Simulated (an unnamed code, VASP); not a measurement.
# B27P26C (C_P) in two plane-wave programs, part 2 of 2

Wanted: the spread between two codes on one cell, functional and k mesh. Of the first pair: The structure shown is the start of the unnamed-code relaxation below; VASP solves that cell, so the two are compared at the walk's first step.

VASP 6.6.1 and the unnamed code.

So far. Step 3 (VASP: single point, r2SCAN, start cell, pair 1): The run ends at a pressure of -2.41 GPa, with forces up to 2.6 eV/Å.

## 6. VASP: single point, r2SCAN, relaxed atoms in a fixed cell, pair 2

Level of this step: r2SCAN, spin-polarised from a ferromagnetic start; plane waves and PAW (B, P, C) (VASP).

The same cell, functional and mesh now go to VASP, with its own data sets.

Contents of INCAR:

```
SYSTEM = B27P26C
PREC = Accurate
ENCUT = 580
EDIFF = 1E-06
NELM = 200
ISMEAR = 0
SIGMA = 0.01
LREAL = Auto
ALGO = Normal
METAGGA = R2SCAN
LASPH = .TRUE.
NBANDS = 145
ISPIN = 2
MAGMOM = 0.01 0.01 0.01 0.01 0.01 0.01 0.01 0.01 0.01 0.01 0.01 0.01 0.01 0.01 0.01 0.01 0.01 0.01 0.01 0.01 0.01 0.01 0.01 0.01 0.01 0.01 0.01 0.01 0.01 0.01 0.01 0.01 0.01 0.01 0.01 0.01 0.01 0.01 0.01 0.01 0.01 0.01 0.01 0.01 0.01 0.01 0.01 0.01 0.01 0.01 0.01 0.01 0.01 0.02
LORBIT = 11
LWAVE = .FALSE.
LCHARG = .FALSE.
ISIF = 2
ISYM = 0
NUPDOWN = 1
GGA_COMPAT = .FALSE.
LMIXTAU = .TRUE.
```

Contents of POSCAR:

```
B27P26C
1.0
    0.0000000000      6.8045562300      6.8045562300
    6.8045562300      0.0000000000      6.8045562300
    6.8045562300      6.8045562300      0.0000000000
B P C
27 26 1
Direct
    0.0004744529      0.9993831609      0.0000625401
    0.0005373453      0.9995827866      0.3337772296
    0.0005233156      0.9996185551      0.6660113412
    0.0004988925      0.3330465722      0.0003632209
    0.0001949643      0.3327644335      0.3334979272
    0.0004732877      0.3330059755      0.6659676879
    0.0005140611      0.6652896203      0.0003965325
    0.0005112434      0.6652172008      0.3337268495
    0.0297206206      0.6560887978      0.6569363141
    0.3335204720      0.9995709254      0.0002748158
    0.3327728515      0.9997410732      0.3337183394
    0.3334834358      0.9996269822      0.6666300647
    0.3327319368      0.3330505519      0.0004495473
    0.3326119993      0.3330802680      0.3337577177
    0.3233423467      0.3625817456      0.6569692109
    0.3335008095      0.6659813150      0.0002891610
    0.3233830632      0.6561261423      0.3634888463
    0.3233681498      0.6560019959      0.6567345973
    0.6669708455      0.9994244205      0.0000803787
    0.6669114686      0.9994377090      0.3335763000
    0.6671023027      0.9995964189      0.6666471895
    0.6668934158      0.3329283799      0.0001031795
    0.6669539677      0.3331018506      0.3338235815
    0.6670455514      0.3330423958      0.6660594197
    0.6671077724      0.6659813502      0.0002637666
    0.6671120129      0.6653523716      0.3337154699
    0.6671278336      0.6659616997      0.6666162443
    0.2508179330      0.2497690613      0.2502031200
    0.2506961341      0.2543078618      0.5833782104
    0.2507189034      0.2540178629      0.9128448842
    0.2507309411      0.5829002392      0.2547369896
    0.2507659665      0.5828397728      0.9128060870
    0.2507827323      0.9123963933      0.2544207645
    0.2507996320      0.9124202440      0.5832699400
    0.2511635298      0.9162367053      0.9166933191
    0.5837726797      0.2499956160      0.2504974680
    0.5802452989      0.2538598339      0.5834217169
    0.5838468513      0.2499126116      0.9165670435
    0.5803187371      0.5829683731      0.2542940079
    0.5804448653      0.5828734659      0.5832719575
    0.5840852184      0.5833357944      0.9166897173
    0.5838893854      0.9160817484      0.2503910614
    0.5840881806      0.9162151275      0.5838158125
    0.5840487303      0.9161732913      0.9166283528
    0.9175292072      0.2496861805      0.2501602180
    0.9176100466      0.2496886606      0.5834664681
    0.9177538471      0.2499377034      0.9165537670
    0.9176477215      0.5829725629      0.2501555946
    0.9222147034      0.5828174234      0.5833104291
    0.9219291633      0.5828332751      0.9127702620
    0.9177733505      0.9160206695      0.2504511593
    0.9218567022      0.9123049307      0.5833490530
    0.9177914220      0.9160005142      0.9165184267
    0.2517363877      0.5832827229      0.5834332033
```

Contents of KPOINTS:

```
Points of the shifted mesh
8
Reciprocal
 0.2500000000  0.2500000000  0.2500000000 1
 0.2500000000  0.2500000000  0.7500000000 1
 0.2500000000  0.7500000000  0.2500000000 1
 0.2500000000  0.7500000000  0.7500000000 1
 0.7500000000  0.2500000000  0.2500000000 1
 0.7500000000  0.2500000000  0.7500000000 1
 0.7500000000  0.7500000000  0.2500000000 1
 0.7500000000  0.7500000000  0.7500000000 1
```

PAW data sets: B, P and C (PBE family, release 64).

The run is started by

```console
export OMP_NUM_THREADS=3
mpirun -np 1 vasp_std
```

Log:

```text
[banner, memory and clock lines left out]
running    1 mpi-ranks, on    1 nodes
[...]
Offloading initialized ...    1 GPUs detected
[...]
[... a notice as in an earlier step ...]

 LDA part: xc-table for (None), standard interpolation
 POSCAR, INCAR and KPOINTS ok, starting setup
[...]
entering main loop
       N       E                     dE             d eps       ncg     rms          rms(c)
DAV:   1     0.637148410627E+03    0.63715E+03   -0.10450E+05  4640   0.149E+03
DAV:   2    -0.439902959814E+03   -0.10771E+04   -0.10187E+04  5601   0.243E+02
DAV:   3    -0.513943431974E+03   -0.74040E+02   -0.72854E+02  5744   0.589E+01
DAV:   4    -0.515631478168E+03   -0.16880E+01   -0.16757E+01  5768   0.949E+00
[...]
DAV:  14    -0.465508697613E+03   -0.76704E-05   -0.61755E-05  5864   0.193E-02    0.130E-02
DAV:  15    -0.465508698685E+03   -0.10728E-05   -0.38807E-06  4856   0.561E-03    0.567E-03
DAV:  16    -0.465508698706E+03   -0.20980E-07   -0.66830E-07  3040   0.246E-03
   1 F= -.46550870E+03 E0= -.46550864E+03  d E =-.111686E-03  mag=     1.0000
```

From OUTCAR (step 6):

```text
  FREE ENERGIE OF THE ION-ELECTRON SYSTEM (eV)
  ---------------------------------------------------
  free  energy   TOTEN  =      -465.5086987063 eV

  energy  without entropy=     -465.5085870204  energy(sigma->0) =     -465.50864286

 magnetization (x)
# of ion       s       p       d       tot
------------------------------------------
    1        0.001   0.010   0.000   0.010
    2        0.001   0.015   0.000   0.016
    3        0.001   0.014   0.000   0.015
    4        0.001   0.015   0.000   0.016
    5        0.001   0.012   0.000   0.012
    6        0.001   0.014   0.000   0.014
    7        0.001   0.014   0.000   0.015
    8        0.001   0.013   0.000   0.014
    9        0.001   0.017   0.000   0.018
   10        0.001   0.012   0.000   0.012
   11        0.001   0.013   0.000   0.013
   12        0.001   0.012   0.000   0.013
   13        0.001   0.013   0.000   0.013
[...]
--------------------------------------------------
tot          0.024   0.652   0.000   0.676

[... 1 part as in an earlier step ...]
```

The run ends at a pressure of -3.42 GPa, with forces up to 0.084 eV/Å.

## 7. Differences

Both answers:

| quantity | unnamed code | VASP | difference |
| --- | --- | --- | --- |
| total moment, fixed by the input (μB) | 1.00 | 1.00 | 0.00 |

The largest component of a force difference here is 52 meV/Å.

## 8. Summary of results

```
r.m.s. force difference (single point, r2SCAN, start cell, pair 1)                    : 2.4 % of the r.m.s. force
r.m.s. force difference (single point, r2SCAN, relaxed atoms in a fixed cell, pair 2) : 16 meV/Å
```

In words: The r.m.s. force difference is 16 meV/Å (single point, r2SCAN, relaxed atoms in a fixed cell, pair 2), beyond the 12 meV/Å picked in this series as the mark of a large difference. What causes the difference of the single point, r2SCAN, relaxed atoms in a fixed cell, pair 2 pair stays open here. How closely two codes agree says nothing of how well the functional describes the real material.

[Lines on the potential files, build, host, timing and source positions are cut from VASP's logs without a mark.]

[Logs are printed without paths, hosts, clocks, repeated set-up lines and the standing remarks that a program may print on its own settings, such as how far it seeks lower states.]

[Hosts, paths, dates, database ids (printed as entryN), source tags and the programs' standing remarks are cut or masked in the printed files.]

[VASP runs that did not converge can be left out without a line of their own.]
